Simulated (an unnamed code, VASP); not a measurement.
# Cross-check of BaS between VASP and the unnamed code, part 2 of 2

Aim: how closely do two programs agree when they are given the same cell, functional and k mesh? The cell is taken from a series of VASP runs on this material, whose earlier steps may have relaxed, scaled or displaced it; both programs get it as it stands.

VASP 6.6.1 and the unnamed code.

So far: Set-up; VASP: zone-centre phonons, LDA.

## 3. The unnamed code: zone-centre phonons, LDA

Level of this step: the unnamed code beside VASP: Kohn-Sham DFT, plane waves, LDA (unnamed code).

The unnamed code runs on its default PAW (the set named soft_2) files.

The same cell, functional (in two slightly different forms) and mesh now go to the unnamed code, which takes its cutoff from its data sets.

Contents of input.yaml:

```yaml
crystal:
  lattice:
    - [0.0, 3.1826157324, 3.1826157324]
    - [3.1826157324, 0.0, 3.1826157324]
    - [3.1826157324, 3.1826157324, 0.0]
  atoms:
    - { symbol: Ba, position: [0.0, 0.0, 0.0] }
    - { symbol: S, position: [0.5, 0.5, 0.5] }
hamiltonian:
  xc: lda
  pseudopotentials: { kind: paw }
kpoints:
  mp_grid: { grid: [12, 12, 12] }
scf:
  occupations: { method: fixed }
phonons:
  method: dfpt
  qpoints: [[0, 0, 0]]
  dielectric: true
  rigid_motions: translations
```

Launch:

```sh
> dft run input.yaml --threads 4 --pin off --max-ram 9216MiB --backend cpu --events-out ev --progress --plain --runs-dir out
```

Numbers of over 12 decimals in the logs are rounded to 6 here.

Log:

```text
Engine: dft, x86_64-unknown-linux-gnu
Pseudopotentials: kind: paw
Pseudopotential: Ba, paw, valence charge 10, recommended cutoff 420 eV (normal), Ba.paw
Pseudopotential: S, paw, valence charge 6, recommended cutoff 420 eV (normal), S.paw
Functional definition: SPW92
  exchange = slater_x
  correlation = pw_c
Crystal: 2 atoms, lattice volume = 64.474 Å³
Basis set: ecut = 420 eV, 1243 PW (Γ), exchange–correlation on 64×64×64 points (8 copies of the dense FFT grid, shifted against one another)
Bands: 12, of which v1, the nominal top of the filled ones, is band 8 counted from 1 (7 counted from 0)
Symmetry: 48 space group operations
k-points: 163 of 1728 (irreducible under 8 space group operations, time reversal used)
Non-local potential: Ba, projectors of the file, l = 0: 3, l = 1: 2, l = 2: 2, l = 3: 2
Non-local potential: S, projectors of the file, l = 0: 2, l = 1: 2, l = 2: 2
PAW form: soft (Blöchl's): semilocal exchange-correlation on the pseudo side does not see the compensation charge
PAW frozen core: Ba, regenerated for the run's functional, and the local potential with it (the file was generated under x = pbe(κ = 0.804, μ = 0.219515), c = pbe(β = 0.066725))
PAW frozen core: S, regenerated for the run's functional, and the local potential with it (the file was generated under x = pbe(κ = 0.804, μ = 0.219515), c = pbe(β = 0.066725))
PAW one-centre angular grid: Ba, 194 points (default); XC on 64 Gauss nodes
PAW one-centre angular grid: S, 110 points (default); XC on 64 Gauss nodes
Initial density: superposition of atomic densities (neutral atoms: chi_scale 0, normalization atom), corrected by the library's trained network
Initial wavefunctions: pseudopotential atomic-orbital guess
Functional: x = slater, c = lda
SCF iter   1: F=—  HF=-6653.450116 eV  |F-HF|=—  |Δ(HF+E_count)|=         —  Δρ=5.43e-3  dr2=3.25e-2  ethr=1.77e-3  ⟨swp⟩=5.8  Hψ=11810  notcnv=0  defer=261
preconditioner: auto → none  [insulator: Δε(μ)=1.853 eV  Ē_g=11.773 eV  n_scr=14 (ndim 8)  ℏωp=17.3 eV  f_vac=0.000  ε∞_Penn≈3.2]
SCF iter   2: F=—  HF=-6653.441710 eV  |F-HF|=—  |Δ(HF+E_count)|=   8.41e-3  Δρ=2.76e-3  dr2=4.64e-3  ethr=2.03e-4  ⟨swp⟩=3.2  Hψ=4422  notcnv=0  defer=312
SCF iter   3: F=—  HF=-6653.440342 eV  |F-HF|=—  |Δ(HF+E_count)|=   1.37e-3  Δρ=1.20e-3  dr2=6.13e-4  ethr=2.90e-5  ⟨swp⟩=2.7  Hψ=3059  notcnv=0  defer=321
SCF iter   4: F=—  HF=-6653.440199 eV  |F-HF|=—  |Δ(HF+E_count)|=   1.43e-4  Δρ=2.23e-4  dr2=1.65e-5  ethr=3.83e-6  ⟨swp⟩=1.1  Hψ=1980  notcnv=0  defer=311
SCF iter   5: F=—  HF=-6653.440195 eV  |F-HF|=—  |Δ(HF+E_count)|=   3.77e-6  Δρ=2.87e-5  dr2=2.38e-7  ethr=1.03e-7  ⟨swp⟩=2.0  Hψ=3042  notcnv=0  defer=115
SCF iter   6: F=—  HF=-6653.440194 eV  |F-HF|=—  |Δ(HF+E_count)|=   9.25e-7  Δρ=4.40e-6  dr2=2.19e-8  ethr=1.49e-9  ⟨swp⟩=2.5  Hψ=3249  notcnv=0  defer=7
SCF iter   7: F=—  HF=-6653.440194 eV  |F-HF|=—  |Δ(HF+E_count)|=   5.60e-9  Δρ=5.79e-7  dr2=2.61e-10  ethr=1.37e-10  ⟨swp⟩=2.0  Hψ=2442  notcnv=0  defer=7
SCF iter   8: F=-6653.440194 eV  HF=-6653.440194 eV  |F-HF|=0.00e0  |Δ(HF+E_count)|=  3.00e-11  Δρ=3.28e-8  dr2=2.10e-13  ethr=1.00e-12  ⟨swp⟩=8.2  Hψ=14107  notcnv=0
SCF 1 converged in 8 iterations: F = -6653.440194 eV  dr2 = 2.10e-13
  greatest PAW one-centre occupation: 0.956 electrons in one spin orbital (limit 2), on the Ba atom at site 0 (counted from 0), in its partial waves of l = 0
NSCF: frozen V_eff on 1 k-points
DFPT response loops at Γ: preconditioner auto → none (the input reference at scf.mixing.eps_inf says where Resta's filter doesn't serve); β = 0.50; Broyden in place of MSR1
SCF converged after 8 iterations
Free energy (F): -6653.440194 eV
Harris-Foulkes:  -6653.440194 eV  (|F-HF|=0.00e0)
Internal energy: -6653.440194 eV  (E = F + TS)
E sigma→0 (E₀):  -6653.440194 eV
Fermi energy:    5.633541 eV
--- Per-component energies (eV) ---
  E_band       = -53.271968
  E_kinetic    = 276.505613
  E_local      = -401.563628  (includes V_loc(G=0)·N_el)
  E_nonlocal   = 89.260253
  E_hartree    = 125.770293
  E_xc         = -264.170875
  E_vxc        = -224.906446  (∫ρ·V_xc dr)
  E_paw        = -5626.465472  (= ΣΔE_a)
  E_vpaw       = -44.108347  (= ΣTr[D̂ρ^β])
  E_aug_tail   = -0.000001  (compensation charges beyond the density's cutoff)
  E_ewald      = -853.212091
  E_core_change = 0.435713  (= ΣΔE_core)
  E_smearing   = -0.000000  (= −TS)
  E_closure    = 0.000000  (closes the sum)
  Σ components = -6653.440194   (vs F -6653.440194, Δ=0.00e0)
--- Band table (eV; the first three rows and the last of 163) ---
  k-point 0: bands = [... 4 lower, -4.6450, 5.6335, 5.6335, 5.6335, 9.0695, 9.4443, 9.4443, 9.4443]
  k-point 1: bands = [... 4 lower, -4.4510, 5.4279, 5.5375, 5.5375, 9.3156, 9.4705, 9.5459, 9.5459]
  k-point 2: bands = [... 4 lower, -4.1172, 4.9661, 5.3023, 5.3023, 9.4230, 9.8399, 9.8399, 10.0818]
  k-point 162: bands = [... 4 lower, -3.9528, 4.5267, 5.1942, 5.1942, 9.7743, 9.7743, 11.9509, 12.4589]
--- Phonons (Γ-DFPT): 2 representative perturbations + reference, on 163 of 1728 k-points (Σ response iterations 6) ---
  k mesh reduced under 8 symmetry operations, with k and −k counted as one. Each operation leaves every solved perturbation unchanged. A smaller set is not considered because the run solves the response to a homogeneous field
  ASR residual: 3.302e-5 → 0.000e0 eV/Å²; symmetrization residual: 1.449e-7 eV/Å²
  ASR residual per site (eV/Å²): 1.07e-5 3.30e-5
  Γ frequencies (cm⁻¹): 0.00 0.00 0.00 136.26 136.26 136.26
  ε∞ (high-frequency dielectric tensor):
        4.999425    -0.000000     0.000000
        0.000000     4.999425    -0.000000
        0.000000     0.000000     4.999425
  ε⁰ (static dielectric tensor: ions relaxed, cell fixed):
       15.757915    -0.000000    -0.000000
       -0.000000    15.757915     0.000000
       -0.000000     0.000000    15.757915
  ε⁰ − ε∞ (ionic part):
       10.758491    -0.000000    -0.000000
       -0.000000    10.758491     0.000000
       -0.000000     0.000000    10.758491
  softest optical mode at Γ: 136.26 cm⁻¹; the repairs (sum rule, projections) moved no ω² at Γ by more than (0.54 cm⁻¹)²
  Born effective charges Z* (e; rows j = field, columns β = displacement):
    site 0:
         2.60821    0.00000   -0.00000
        -0.00000    2.60821   -0.00000
         0.00000    0.00000    2.60821
    site 1:
        -2.60821   -0.00000    0.00000
         0.00000   -2.60821    0.00000
         0.00000   -0.00000   -2.60821
  Z* charge neutrality: 1.891e-5 e pre-enforcement
  k-mesh period / interband length: 54.0 Å / 2.10 Å = 25.75 at k = (0.0000, 0.0000, 0.0000), direct gap 3.436 eV — 14 or more, which is no proof of convergence
  optical modes at Γ without the LO–TO term, one row a degenerate level:
      ω (cm⁻¹)  modes    IR ((D/Å)²/amu)
        136.26      3            18.1146
  optical modes at Γ + LO–TO along q̂ = [1.0000, 0.0000, 0.0000]:
      ω (cm⁻¹)  modes    IR ((D/Å)²/amu)
        136.26      2            12.0764
        241.91      1             6.0382
  optical modes at Γ + LO–TO along q̂ = [0.0000, 1.0000, 0.0000]:
      ω (cm⁻¹)  modes    IR ((D/Å)²/amu)
        136.26      2            12.0764
        241.91      1             6.0382
  optical modes at Γ + LO–TO along q̂ = [0.0000, 0.0000, 1.0000]:
      ω (cm⁻¹)  modes    IR ((D/Å)²/amu)
        136.26      2            12.0764
        241.91      1             6.0382
--- Phonons (arbitrary-q DFPT): 1 explicit q-point ---
  q = [0, 0, 0] (of the zone-centre solve; hermiticity 1.63e-7, symmetrization 1.39e-14): -0.00 0.00 0.00 136.26 136.26 136.26
  sum rule: each row above includes the acoustic sum rule's correction from the zone centre's row sums; it moved no ω² by more than (0.53 cm⁻¹)²
```

Run time: 8.6 s. Hardware: 4 threads of Intel Xeon 6975P-C (Granite Rapids), shared host; peak memory 0.84 GiB; 32 s of CPU time.

## 4. Side by side

Known differences besides the potentials themselves: the two LDA forms differ slightly; the cutoff is 420 eV in the unnamed code and 500 eV in VASP; VASP's log shows a relativistic correction to its local exchange, the unnamed code's none. Total energies have different zeros and are not compared.

Compared:

```csv
quantity,unnamed code,VASP,difference
ε∞ xx,5.00,5.12,-2.39 %
ε∞ yy,5.00,5.12,-2.39 %
ε∞ zz,5.00,5.12,-2.39 %
Born charge of Ba1 (mean of the diagonal) (e),2.61,2.62,-0.01
Born charge of S2 (mean of the diagonal) (e),-2.61,-2.62,+0.01
optical mode 1 to 3 (cm⁻¹),136.3,143.5,-5.02 %
```

Modes are paired by rising frequency and degeneracy, not by their patterns, so a pair may still set unlike modes beside each other.

## 5. Outcome

| Property | Result |
| --- | --- |
| r.m.s. difference of the optical zone-centre modes, each program's sorted by frequency (zone-centre phonons, LDA) | 7.2 cm⁻¹ |
| difference in optical mode 1 to 3 (zone-centre phonons, LDA) | -5.0 % |

**Reading.** The r.m.s. difference of the optical zone-centre modes, each program's sorted by frequency is 7.2 cm⁻¹ (zone-centre phonons, LDA). Among the rows given in per cent, the largest difference of the zone-centre phonons, LDA pair is in optical mode 1 to 3, -5.0 %. Such differences can come from data sets, numerical settings and the points named under the comparisons, not from the functional's error against experiment.

[Lines on the potential files, build, host, timing and source positions are cut from VASP's logs without a mark.]

[Logs are printed without paths, hosts, clocks, repeated set-up lines and the standing remarks that a program may print on its own settings, such as how far it seeks lower states.]

[Hosts, paths, dates, database ids (printed as entryN), source tags and the programs' standing remarks are cut or masked in the printed files.]
